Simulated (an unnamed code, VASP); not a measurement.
# SiRu (P2_13) in two plane-wave programs, part 2 of 2

One calculation is typed for both programs; each brings its own data sets. How far apart do they land? The cell is taken from a series of runs on this material, whose earlier steps may have relaxed, scaled, displaced or heated it; both programs get it as it stands.

VASP 6.6.1 and the unnamed code.

So far: Set-up; VASP: relaxation of cell and atoms, r2SCAN.

### 3. The unnamed code: relaxation of cell and atoms, r2SCAN

Level of this step: the unnamed code beside VASP: Kohn-Sham DFT, plane waves, r2SCAN (unnamed code).

The unnamed code runs on its PAW soft_1 files.

The same cell, functional, mesh and smearing now go to the unnamed code.

Input file input.yaml:

```yaml
crystal:
  lattice:
    - [4.7085954, 0.0, 0.0]
    - [0.0, 4.7085954, 0.0]
    - [0.0, 0.0, 4.7085954]
  atoms:
    - { symbol: Si, position: [0.16242227, 0.33757773, 0.66242227] }
    - { symbol: Si, position: [0.33757773, 0.66242227, 0.16242227] }
    - { symbol: Si, position: [0.66242227, 0.16242227, 0.33757773] }
    - { symbol: Si, position: [0.83757773, 0.83757773, 0.83757773] }
    - { symbol: Ru, position: [0.87059449, 0.62940551, 0.37059449] }
    - { symbol: Ru, position: [0.62940551, 0.37059449, 0.87059449] }
    - { symbol: Ru, position: [0.37059449, 0.87059449, 0.62940551] }
    - { symbol: Ru, position: [0.12940551, 0.12940551, 0.12940551] }
basis:
  ecutwfc: 500
  xc_grid: 2
hamiltonian:
  xc: r2scan
  pseudopotentials: { kind: paw, paw: { folder: soft_1 } }
kpoints:
  mp_grid: { grid: [8, 8, 8] }
scf:
  occupations: { method: fermi_dirac, width: 0.05 }
  max_iter: 150
output:
  forces: true
  stress: true
relax:
  f_tol: 0.01
  max_steps: 60
  cell: {}
checkpoint:
  write: "../r2scan.run"
  compress: false
  write_wavefunctions: false
  write_every: 100000
```

Run with:

```console
dft run input.yaml --threads 4 --pin off --max-ram 6594MiB --backend cpu --events-out ev --progress --plain --runs-dir out
```

Numbers of over 12 decimals in the logs are rounded to 6 here.

Log:

```text
Engine: dft, x86_64-unknown-linux-gnu
Pseudopotentials: kind: paw
Pseudopotential: Si, paw, valence charge 4, recommended cutoff 500 eV (meta_gga), soft_1/Si.paw
Pseudopotential: Ru, paw, valence charge 16, recommended cutoff 500 eV (meta_gga), soft_1/Ru.paw
Functional definition: r2SCAN
  parameter k0 = 0.174
  parameter k1 = 0.065
  parameter a1 = 4.9479
  exchange = r2scan_x(k0 = k0, k1 = k1, a1 = a1)
  correlation = r2scan_c
Crystal: 8 atoms, lattice volume = 104.394 Å³
Basis set: ecut = 500 eV, 2601 PW (Γ), exchange–correlation on 72×72×72 points (8 copies of the dense FFT grid, shifted against one another)
Bands: 48, of which v1, the nominal top of the filled ones, is band 40 counted from 1 (39 counted from 0)
Symmetry: 12 space group operations
Space group: P213 (ITA 198), of the structure as read, at distance tolerance 4.7e-5 Å
k-points: 45 of 512 (time reversal used)
Non-local potential: Si, projectors of the file, l = 0: 2, l = 1: 2, l = 2: 1
Non-local potential: Ru, projectors of the file, l = 0: 3, l = 1: 2, l = 2: 2, l = 3: 1
PAW form: soft (Blöchl's): semilocal exchange-correlation on the pseudo side does not see the compensation charge
PAW frozen core: Si, regenerated for the run's functional (the file was generated under x = pbe(κ = 0.804, μ = 0.219515), c = pbe(β = 0.066725))
PAW frozen core: Ru, regenerated for the run's functional (the file was generated under x = pbe(κ = 0.804, μ = 0.219515), c = pbe(β = 0.066725))
PAW one-centre angular grid: Si, 302 points (default); XC on 160 Gauss nodes
PAW one-centre angular grid: Ru, 590 points (default); XC on 160 Gauss nodes
Initial density: superposition of atomic densities (chi_scale 0.1, normalization cell, long waves kept (reshape's long-wave potential 0.00 eV rms))
Initial wavefunctions: pseudopotential atomic-orbital guess
Functional: x = r2scan, c = r2scan; τ floored in thin density (d = 2e-4 eV/Å³)
SCF iter   1: F=—  HF=-26127.021195 eV  |F-HF|=—  |Δ(HF+E_count)|=         —  Δρ=1.10e-1  dr2=1.36e1  dr2_τ=4.27e-1  ethr=3.10e-3  ⟨swp⟩=6.9  Hψ=8810  notcnv=0  defer=2
preconditioner: auto → Resta (q_TF=auto, 2.610 Å⁻¹)  ε∞=12.6  [insulator: Δε(μ)=0.621 eV  Ē_g=7.398 eV  σ=0.050 eV  W_gap=1.00  n_scr=26 (ndim 8)  ℏωp=25.2 eV  f_vac=0.000  D(μ)=0.02/eV (n_scr^D=0)  ε∞_Penn≈12.6]
SCF iter   2: F=—  HF=-26124.395227 eV  |F-HF|=—  |Δ(HF+E_count)|=    2.63e0  Δρ=3.54e-2  dr2=8.39e-1  dr2_τ=3.96e-1  ethr=3.10e-3  ⟨swp⟩=3.0  Hψ=4652  notcnv=0  defer=65
SCF iter   3: F=—  HF=-26124.486552 eV  |F-HF|=—  |Δ(HF+E_count)|=   9.13e-2  Δρ=1.98e-2  dr2=2.98e-1  dr2_τ=7.27e-3  ethr=1.05e-3  ⟨swp⟩=2.0  Hψ=2400  notcnv=0  defer=65
SCF iter   4: F=—  HF=-26124.497545 eV  |F-HF|=—  |Δ(HF+E_count)|=   1.10e-2  Δρ=1.78e-3  dr2=2.56e-3  dr2_τ=2.73e-4  ethr=3.73e-4  ⟨swp⟩=2.0  Hψ=3474  notcnv=0  defer=65
SCF iter   5: F=—  HF=-26124.500158 eV  |F-HF|=—  |Δ(HF+E_count)|=   2.61e-3  Δρ=5.89e-4  dr2=2.92e-4  dr2_τ=3.26e-5  ethr=3.20e-6  ⟨swp⟩=3.0  Hψ=4113  notcnv=0  defer=65
SCF iter   6: F=—  HF=-26124.500533 eV  |F-HF|=—  |Δ(HF+E_count)|=   3.76e-4  Δρ=1.76e-4  dr2=3.53e-5  dr2_τ=1.89e-6  ethr=3.65e-7  ⟨swp⟩=2.0  Hψ=3175  notcnv=0  defer=65
SCF iter   7: F=—  HF=-26124.500583 eV  |F-HF|=—  |Δ(HF+E_count)|=   4.98e-5  Δρ=3.91e-5  dr2=1.63e-6  dr2_τ=5.00e-8  ethr=4.42e-8  ⟨swp⟩=2.0  Hψ=3238  notcnv=0  defer=65
SCF iter   8: F=—  HF=-26124.500586 eV  |F-HF|=—  |Δ(HF+E_count)|=   2.45e-6  Δρ=9.84e-6  dr2=1.04e-7  dr2_τ=1.12e-8  ethr=1.25e-10  ⟨swp⟩=3.0  Hψ=9123  notcnv=0
SCF iter   9: F=-26124.500586 eV  HF=-26124.500586 eV  |F-HF|=3.02e-9  |Δ(HF+E_count)|=   1.50e-8  Δρ=1.81e-6  dr2=2.63e-9  dr2_τ=3.78e-10  ethr=1.25e-10  ⟨swp⟩=4.0  Hψ=7023  notcnv=0
SCF 1 converged in 9 iterations: F = -26124.500586 eV  dr2 = 2.63e-9
  greatest PAW one-centre occupation: 0.999 electrons in one spin orbital (limit 2), on the Ru atom at site 7 (counted from 0), in its partial waves of l = 0
relax step   1: F+E_penalty+E_count = -26124.50058558 eV  Δ(F+E_penalty+E_count) = +0.000e0 eV  max|allowed force component| = 3.627e-3 eV/Å  Δτ_max = 0.0000 Å  P = -0.338 GPa  Ω = 104.394 Å³  (9 SCF iters, dr2 threshold 1.00e-7 eV, accepted)
[...]
relax step   2: F+E_penalty+E_count = -26124.50077863 eV  Δ(F+E_penalty+E_count) = -1.931e-4 eV  max|allowed force component| = 8.868e-4 eV/Å  Δτ_max = 0.0005 Å  P = +0.101 GPa  Ω = 104.207 Å³  energy of the carried Pulay correction = +5.975e-5 eV  (4 SCF iters, dr2 threshold 2.86e-7 eV, accepted)
[...]
relax step   3: F+E_penalty+E_count = -26124.50077769 eV  Δ(F+E_penalty+E_count) = +9.340e-7 eV  max|allowed force component| = 7.839e-5 eV/Å  Δτ_max = 0.0001 Å  P = -0.001 GPa  Ω = 104.250 Å³  energy of the carried Pulay correction = +4.601e-5 eV  (4 SCF iters, dr2 threshold 2.53e-8 eV, accepted)
[...]
relax step   4: F+E_penalty+E_count = -26124.50073189 eV  Δ(F+E_penalty+E_count) = +4.580e-5 eV  max|allowed force component| = 7.956e-5 eV/Å  Δτ_max = 0.0000 Å  P = -0.001 GPa  Ω = 104.250 Å³  stress off target by 8.16e-4 GPa  SCF on the basis re-selected at this cell (its energy is not comparable with the rows above)  (4 SCF iters)
basis re-selected at this cell: Δ(F+E_penalty+E_count) = +4.580e-5 eV, ΔP = -0.000 GPa vs the last step (what re-selecting the basis moved, of the pressure what is left beyond the Pulay correction that the steps carried, after the strain that the cell walked since its last selection, with what the two solves' SCF thresholds leave and, on support functions, any second-order correction that the steps lacked; it is no m [...]
SCF converged after 4 iterations
Free energy (F): -26124.500732 eV
Harris-Foulkes:  -26124.500732 eV  (|F-HF|=7.28e-12)
Internal energy: -26124.495243 eV  (E = F + TS)
E sigma→0 (E₀):  -26124.497988 eV
Entropy (-TS):   -0.005489 eV (-0.686 meV/atom)
Fermi energy:    18.111653 eV
--- Per-component energies (eV) ---
  E_band       = -431.713718
  E_kinetic    = 2030.897535
  E_local      = -7042.421394  (includes V_loc(G=0)·N_el)
  E_nonlocal   = 1738.690119
  E_hartree    = 2566.435204
  E_xc         = -875.250843
  E_vxc        = -1179.143494  (∫ρ·V_xc dr)
  E_paw        = -16157.238156  (= ΣΔE_a)
  E_vpaw       = -1192.112889  (= ΣTr[D̂ρ^β])
  E_aug_tail   = 0.002485  (compensation charges beyond the density's cutoff)
  E_vtau       = 79.503646  (kinetic-family band-sum trace: ∫τ·v_τ [+ j·A + Jᵃ·Aᵃ] dr)
  E_ewald      = -8384.060652
  E_core_change = -1.549541  (= ΣΔE_core)
  E_smearing   = -0.005489  (= −TS)
  E_closure    = 0.000000  (closes the sum)
  Σ components = -26124.500732   (vs F -26124.500732, Δ=0.00e0)
--- Forces (eV/Å), atoms counted from 1 ---
  atom   1  Si    -0.00007956     0.00007956    -0.00007956
  atom   2  Si     0.00007956    -0.00007956    -0.00007956
  atom   3  Si    -0.00007956    -0.00007956     0.00007956
  atom   4  Si     0.00007956     0.00007956     0.00007956
  atom   5  Ru     0.00005188    -0.00005188     0.00005188
  atom   6  Ru    -0.00005188     0.00005188     0.00005188
  atom   7  Ru     0.00005188     0.00005188    -0.00005188
  atom   8  Ru    -0.00005188    -0.00005188    -0.00005188
  max |Σ_I F_I| component: 1.18e-16 eV/Å
--- Stress (GPa, compression-positive) ---
       -0.000816      -0.000000       0.000000
       -0.000000      -0.000816      -0.000000
        0.000000      -0.000000      -0.000816
  P = ⅓ Tr σ = -0.0008 GPa (-0.008 kbar)
--- Relaxed structure (3 steps of the walk, 3 accepted, 1 SCFs on fresh bases) ---
  F+E_penalty+E_count = -26124.50073189 eV   max|allowed force component| = 7.956e-5 eV/Å   (the final SCF, on the basis selected at the relaxed cell)
  cell:  # Å, volume = 104.2501 Å³
    - [4.706436, 0, 0]
    - [0, 4.706436, 0]
    - [0, 0, 4.706436]
  atoms:
    - { symbol: Si, position: [0.162395, 0.337605, 0.662395] }
    - { symbol: Si, position: [0.337605, 0.662395, 0.162395] }
    - { symbol: Si, position: [0.662395, 0.162395, 0.337605] }
    - { symbol: Si, position: [0.837605, 0.837605, 0.837605] }
    - { symbol: Ru, position: [0.870546, 0.629454, 0.370546] }
    - { symbol: Ru, position: [0.629454, 0.370546, 0.870546] }
    - { symbol: Ru, position: [0.370546, 0.870546, 0.629454] }
    - { symbol: Ru, position: [0.129454, 0.129454, 0.129454] }
```

The job ended after 43 s (4 threads of AMD EPYC 7R43 (Zen 3), shared host; peak memory 0.61 GiB).

Reading the cycles: dr2 is the Hartree energy of the density residual (eV), the measure of convergence; HF is the Harris–Foulkes estimate of the energy, which meets the free energy F at convergence.

### 4. Comparison

Known differences besides the potentials themselves: VASP keeps PBE cores, the unnamed code makes them for the functional; the data sets hold 80 valence electrons in the unnamed code (on its PAW soft_1 files) and 72 in VASP; the cutoff is 500 eV in the unnamed code and 550 eV in VASP; the unnamed code adds a Pulay correction to the stress that steers its cell, VASP none. Total energies have different zeros and are not compared.

The two programs side by side:

```tsv
quantity	unnamed code	VASP	difference
volume (Å³)	104.25	104.42	-0.16 %
edge a after relaxation, in the typed setting (Å)	4.706	4.709	-0.06 %
```

### 5. Results

```
difference in volume (relaxation of cell and atoms, r2SCAN) : -0.16 %
```

The difference in volume is -0.16 % (relaxation of cell and atoms, r2SCAN), within the 1.2 % picked in this series as the mark of a large difference, as far as the stopping tolerances let one tell. The data sets hold unlike numbers of valence electrons (80 in the unnamed code and 72 in VASP), so part of the differences may come from the potentials. How closely two codes agree says nothing of how well the functional describes the real material.

[Lines on the potential files, build, host, timing and source positions are cut from VASP's logs without a mark.]

[Logs are printed without paths, hosts, clocks, repeated set-up lines and the standing remarks that a program may print on its own settings, such as how far it seeks lower states.]

[Hosts, paths, dates, database ids (printed as entryN), source tags and the programs' standing remarks are cut or masked in the printed files.]

[VASP runs that did not converge can be left out without a line of their own.]
